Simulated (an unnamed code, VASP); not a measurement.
# CuCl in two plane-wave programs, part 2 of 2

One calculation is typed for both programs; each brings its own data sets and cutoff. How far apart do they land?  The cell comes out of the VASP series on this material, whose earlier steps may have relaxed, scaled or displaced it; both programs get it as it stands.

VASP 6.6.1 and the unnamed code.

So far: Set-up; the unnamed code: band structure, LDA, spin-orbit coupling; VASP: band structure, LDA, spin-orbit coupling.

### 4. Differences

Known differences besides the PAW data sets themselves: spin-orbit coupling enters by fully relativistic files in the unnamed code and inside the spheres in VASP; the two LDA forms differ slightly; the data sets hold 26 valence electrons in the unnamed code (fully relativistic PAW (standard-fr) files) and 18 in VASP; the cutoff is 420 eV in the unnamed code and 400 eV in VASP; the unnamed code makes its cores anew for this functional, VASP keeps those of its LDA data sets. Total energies have different zeros and are not compared.

Both answers:

```csv
quantity,unnamed code,VASP,difference
pressure (GPa),-5.85,-6.04,+0.19
gap over the path points (eV),0.355,0.383,-0.028
```

Levels at points of the path, from each program's valence-band top (eV; 8 filled, then empty):

```csv
k (reciprocal lattice),unnamed code,VASP
0.000 0.000 0.000,-1.66 -1.66 -0.09 -0.09 -0.08 -0.08 0.00 0.00 0.35 0.35 6.38 6.38 6.47 6.47,-1.66 -1.66 -0.09 -0.09 -0.08 -0.08 0.00 0.00 0.38 0.38 6.49 6.49 6.59 6.59
0.133 0.000 0.000,-1.68 -1.64 -0.52 -0.51 -0.21 -0.15 -0.12 -0.11 1.13 1.13 6.09 6.10 6.67 6.67,-1.68 -1.64 -0.51 -0.51 -0.21 -0.15 -0.12 -0.11 1.15 1.15 6.19 6.20 6.79 6.79
0.300 0.000 0.000,-1.69 -1.59 -1.14 -1.14 -0.53 -0.43 -0.38 -0.37 2.37 2.37 5.92 5.92 7.06 7.06,-1.69 -1.58 -1.14 -1.14 -0.53 -0.43 -0.38 -0.37 2.40 2.40 5.97 5.97 7.18 7.18
0.467 0.000 0.000,-1.58 -1.55 -1.44 -1.44 -0.74 -0.71 -0.58 -0.58 2.74 2.74 6.60 6.60 7.00 7.00,-1.57 -1.54 -1.44 -1.44 -0.74 -0.71 -0.58 -0.57 2.79 2.79 6.61 6.61 7.11 7.11
0.500 0.051 -0.051,-1.57 -1.56 -1.48 -1.43 -0.84 -0.78 -0.65 -0.60 3.03 3.03 6.25 6.27 7.03 7.07,-1.57 -1.55 -1.48 -1.43 -0.84 -0.78 -0.65 -0.60 3.07 3.07 6.29 6.31 7.12 7.16
0.500 0.135 -0.135,-1.68 -1.58 -1.47 -1.46 -1.17 -1.02 -0.85 -0.71 4.20 4.22 5.38 5.40 6.80 6.83,-1.68 -1.58 -1.47 -1.46 -1.16 -1.02 -0.85 -0.71 4.25 4.27 5.42 5.43 6.87 6.90
0.500 0.220 -0.220,-1.74 -1.64 -1.55 -1.44 -1.29 -1.21 -0.96 -0.80 4.92 4.93 5.10 5.14 7.02 7.08,-1.74 -1.64 -1.54 -1.44 -1.29 -1.21 -0.96 -0.80 4.96 4.97 5.17 5.20 7.08 7.14
0.714 0.500 0.286,-1.73 -1.62 -1.54 -1.43 -1.28 -1.21 -0.96 -0.81 4.86 4.87 5.07 5.10 6.87 6.92,-1.72 -1.62 -1.53 -1.43 -1.27 -1.21 -0.96 -0.81 4.90 4.92 5.12 5.16 6.93 6.99
0.632 0.500 0.368,-1.65 -1.57 -1.45 -1.43 -1.12 -1.00 -0.86 -0.72 4.02 4.03 5.32 5.33 6.84 6.88,-1.64 -1.56 -1.45 -1.43 -1.12 -1.00 -0.86 -0.72 4.07 4.08 5.36 5.37 6.91 6.94
0.549 0.500 0.451,-1.54 -1.54 -1.46 -1.40 -0.79 -0.76 -0.63 -0.61 2.88 2.88 6.22 6.25 6.96 6.99,-1.54 -1.54 -1.46 -1.40 -0.79 -0.76 -0.63 -0.61 2.93 2.93 6.28 6.30 7.06 7.10
```

Among the levels compared (up to four filled and three empty ones at each point), filled levels agree within 6 meV and empty ones within 120 meV. The unnamed code's pressure holds a Pulay correction of 0.04 GPa; VASP's holds none.

### 5. VASP: single point, LDA, spin-orbit coupling

With cell and atoms fixed, the geometry can't cause a difference; cores, projectors, grids and the points listed under the comparison can.

The input, INCAR:

```
SYSTEM = CuCl
PREC = Accurate
ENCUT = 400
EDIFF = 1E-08
NELM = 100
ISMEAR = 0
SIGMA = 0.02
LREAL = .FALSE.
ALGO = Normal
GGA = CA
LNONCOLLINEAR = .TRUE.
MAGMOM = 0 0 0 0 0 0
NBANDS = 30
GGA_COMPAT = .FALSE.
LASPH = .TRUE.
LSORBIT = .TRUE.
LMAXMIX = 4
LORBIT = 11
LWAVE = .FALSE.
LCHARG = .FALSE.
KPAR = 4
```

The input, POSCAR:

```
CuCl
1.0
    1.9171590450      1.1068722900      3.0685600000
   -1.9171590450      1.1068722900      3.0685600000
    0.0000000000     -2.2137445810      3.0685600000
Cu Cl
1 1
Direct
    0.9896649830      0.9896649830      0.9896649830
    0.2433350170      0.2433350170      0.2433350170
```

The input, KPOINTS:

```
Automatic mesh
0
Gamma
10 10 10
0 0 0
```

The input, KPOINTS_OPT:

```
points round the band edges
26
Reciprocal
  0.0000000000   0.0000000000   0.0000000000 1
  0.0000000000   0.0000000000   0.0000000000 1
 -0.0024410027   0.0024410027  -0.0000000000 1
  0.0024410027  -0.0024410027   0.0000000000 1
 -0.0014093136  -0.0014093136   0.0028186271 1
  0.0014093136   0.0014093136  -0.0028186271 1
 -0.0039070119  -0.0039070119  -0.0039070119 1
  0.0039070119   0.0039070119   0.0039070119 1
 -0.0091537602   0.0091537602  -0.0000000000 1
  0.0091537602  -0.0091537602   0.0000000000 1
 -0.0052849259  -0.0052849259   0.0105698518 1
  0.0052849259   0.0052849259  -0.0105698518 1
 -0.0146512948  -0.0146512948  -0.0146512948 1
  0.0146512948   0.0146512948   0.0146512948 1
 -0.0024410027   0.0024410027  -0.0000000000 1
  0.0024410027  -0.0024410027   0.0000000000 1
 -0.0014093136  -0.0014093136   0.0028186271 1
  0.0014093136   0.0014093136  -0.0028186271 1
 -0.0039070119  -0.0039070119  -0.0039070119 1
  0.0039070119   0.0039070119   0.0039070119 1
 -0.0091537602   0.0091537602  -0.0000000000 1
  0.0091537602  -0.0091537602   0.0000000000 1
 -0.0052849259  -0.0052849259   0.0105698518 1
  0.0052849259   0.0052849259  -0.0105698518 1
 -0.0146512948  -0.0146512948  -0.0146512948 1
  0.0146512948   0.0146512948   0.0146512948 1
```

The projector-augmented-wave data sets are Cu and Cl (LDA family, release 64).

Run with:

```console
mpirun -np 4 vasp_ncl
```

Numbers of over 12 decimals in the logs are rounded to 6 here.

Log:

```text
[... set-up lines as in an earlier step ...]
 entering main loop
       N       E                     dE             d eps       ncg     rms          rms(c)
[... 11 cycles as in an earlier step ...]
DAV:  12    -0.774120541447E+01   -0.91682E-06   -0.79904E-06 18082   0.320E-02    0.846E-03
DAV:  13    -0.774120535856E+01    0.55914E-07   -0.52811E-07 21146   0.134E-02    0.286E-03
DAV:  14    -0.774120534874E+01    0.98128E-08   -0.14022E-07 19690   0.884E-03    0.733E-04
DAV:  15    -0.774120535020E+01   -0.14550E-08   -0.32043E-08 14666   0.136E-03
   1 F= -.77412054E+01 E0= -.77412054E+01  d E =-.490438E-16  mag=    -0.0000    -0.0000     0.0000
 Start KPOINTS_OPT (optional k-point list driver)
k-point batch [1-26\26]
       N       E                     dE             ncg
DAV:   1     0.483209505534E+04    0.39978E+04     1566
DAV:   2     0.122806027752E+04   -0.36040E+04     1566
DAV:   3     0.710644545223E+03   -0.51742E+03     1922
DAV:   4     0.678611579639E+03   -0.32033E+02     1962
[...]
DAV:   8     0.677424223883E+03   -0.25071E-04     2102
DAV:   9     0.677424222846E+03   -0.10361E-05     1896
DAV:  10     0.677424222845E+03   -0.14832E-08     1230
```

From OUTCAR (step 5):

```text
  Total       -1.5234691     -1.5234691     -1.2902793      0.0000000      0.0000000      0.0000000
  in kB      -62.4744883    -62.4744882    -52.9118299      0.0000000      0.0000000      0.0000000
  external PRESSURE =     -59.2869355 kB  Pullay stress =       0.0000000 kB

 POSITION                                       TOTAL-FORCE (eV/Angst)
 -----------------------------------------------------------------------------------
      0.00000     -0.00000      9.11054         0.000000     -0.000000      0.000959
      0.00000     -0.00000      2.24006         0.000000      0.000000     -0.000959
 -----------------------------------------------------------------------------------
    total drift:                               -0.000000     -0.000000     -0.000465

  FREE ENERGIE OF THE ION-ELECTRON SYSTEM (eV)
  ---------------------------------------------------
  free  energy   TOTEN  =        -7.7412053502 eV

  energy  without entropy=       -7.7412053502  energy(sigma->0) =       -7.74120535

 magnetization (x)
# of ion       s       p       d       tot
------------------------------------------
    1        0.000   0.000   0.000   0.000
    2       -0.000   0.000   0.000  -0.000
--------------------------------------------------
tot          0.000   0.000   0.000   0.000

 magnetization (y)
# of ion       s       p       d       tot
------------------------------------------
    1        0.000  -0.000   0.000  -0.000
    2       -0.000  -0.000   0.000  -0.000
--------------------------------------------------
tot         -0.000  -0.000   0.000  -0.000

[... 3 parts as in an earlier step ...]

[... 1 further part left out ...]
[key lines of the parts left out:]
E-fermi :   3.8363
```

The run ends at a pressure of -5.93 GPa, with forces up to 9.6e-4 eV/Å.

### 6. The unnamed code: single point, LDA, spin-orbit coupling

The same cell, functional (in two slightly different forms), mesh and smearing now go to the unnamed code, which takes its cutoff from its data sets.

The cell comes out of the VASP series on this material, whose earlier steps may have relaxed, scaled or displaced it; both programs get it as it stands.

The input, input.yaml:

```yaml
crystal:
  lattice:
    - [1.917159045, 1.10687229, 3.06856]
    - [-1.917159045, 1.10687229, 3.06856]
    - [0.0, -2.213744581, 3.06856]
  atoms:
    - { symbol: Cu, position: [0.989664983, 0.989664983, 0.989664983] }
    - { symbol: Cl, position: [0.243335017, 0.243335017, 0.243335017] }
hamiltonian:
  xc: lda
  pseudopotentials: { kind: paw_fr }
magnetization:
  noncollinear: true
  spin_orbit: true
kpoints:
  mp_grid: { grid: [10, 10, 10] }
scf:
  occupations: { method: gaussian, width: 0.02 }
  n_extra_bands: 8
output:
  forces: true
  stress: true
  eigenvalues: true
  write_density: true
  write_potential: true
  elf: true
  volumetric_format: npy
```

Run with:

```console
dft run input.yaml --threads 2 --pin off --max-ram 4608MiB --backend cpu --events-out ev --progress --plain --runs-dir out
```

Log:

```text
[...]
Crystal: 2 atoms, lattice volume = 39.070 Å³
Basis set: ecut = 420 eV, 749 PW (Γ)
Bands: 34, of which v1, the nominal top of the filled ones, is band 26 counted from 1 (25 counted from 0)
Symmetry: 6 space group operations + 6 with time reversal
[...]
k-points: 116 of 1000 (time reversal used)
[...]
k-point 0: bands = [... 22 lower, 7.1089, 7.1089, 7.1902, 7.1902, 7.5452, 7.5452, 13.5663, 13.5663, ... 4 higher]
  k-point 1: bands = [... 22 lower, 7.0226, 7.0720, 7.1127, 7.1173, 8.0565, 8.0579, 13.4062, 13.4113, ... 4 higher]
  k-point 2: bands = [... 22 lower, 6.8611, 6.9451, 6.9801, 6.9880, 8.8711, 8.8722, 13.0794, 13.0834, ... 4 higher]
  k-point 115: bands = [... 22 lower, 6.4856, 6.4856, 6.6214, 6.6214, 9.8084, 9.8084, 13.9612, 13.9612, ... 4 higher]
[key lines of the parts left out:]
SCF converged after 8 iterations
Magnetization: |M| = 0.0000 μB,  M = (+0.0000, +0.0000, +0.0000) μB
Free energy (F): -7600.848345 eV
Fermi energy:    7.367721 eV
P = ⅓ Tr σ = -5.8493 GPa (-58.493 kbar)
```

Elapsed: 43 s, on 2 threads of Arm Neoverse N1, shared host; peak memory 0.58 GiB.

The run ends at a pressure of -5.85 GPa, with forces up to 0.0021 eV/Å.

### 7. Side by side

Compared:

```csv
quantity,unnamed code,VASP,difference
pressure (GPa),-5.85,-5.93,+0.08
gap on the k mesh (eV),0.355,0.383,-0.028
```

The unnamed code's pressure holds a Pulay correction of 0.04 GPa; VASP's holds none.

### 8. Summary of results

| Property | Result |
| --- | --- |
| difference in gap over the path points (band structure, LDA, spin-orbit coupling) | -0.028 eV |
| difference in gap on the k mesh (single point, LDA, spin-orbit coupling) | -0.028 eV |

In words: The difference in gap on the k mesh is -0.028 eV (single point, LDA, spin-orbit coupling), within the 0.08 eV picked in this series as the mark of a large difference. 4 further runs on this material are not shown. How closely two codes agree says nothing of how well the functional describes the real material.

[Lines on the potential files, build, host, timing and source positions are cut from VASP's logs without a mark.]

[Logs are printed without paths, hosts, clocks, repeated set-up lines and the standing remarks that a program may print on its own settings, such as how far it seeks lower states.]

[Hosts, paths, dates, database ids (printed as entryN), source tags and the programs' standing remarks are cut or masked in the printed files.]
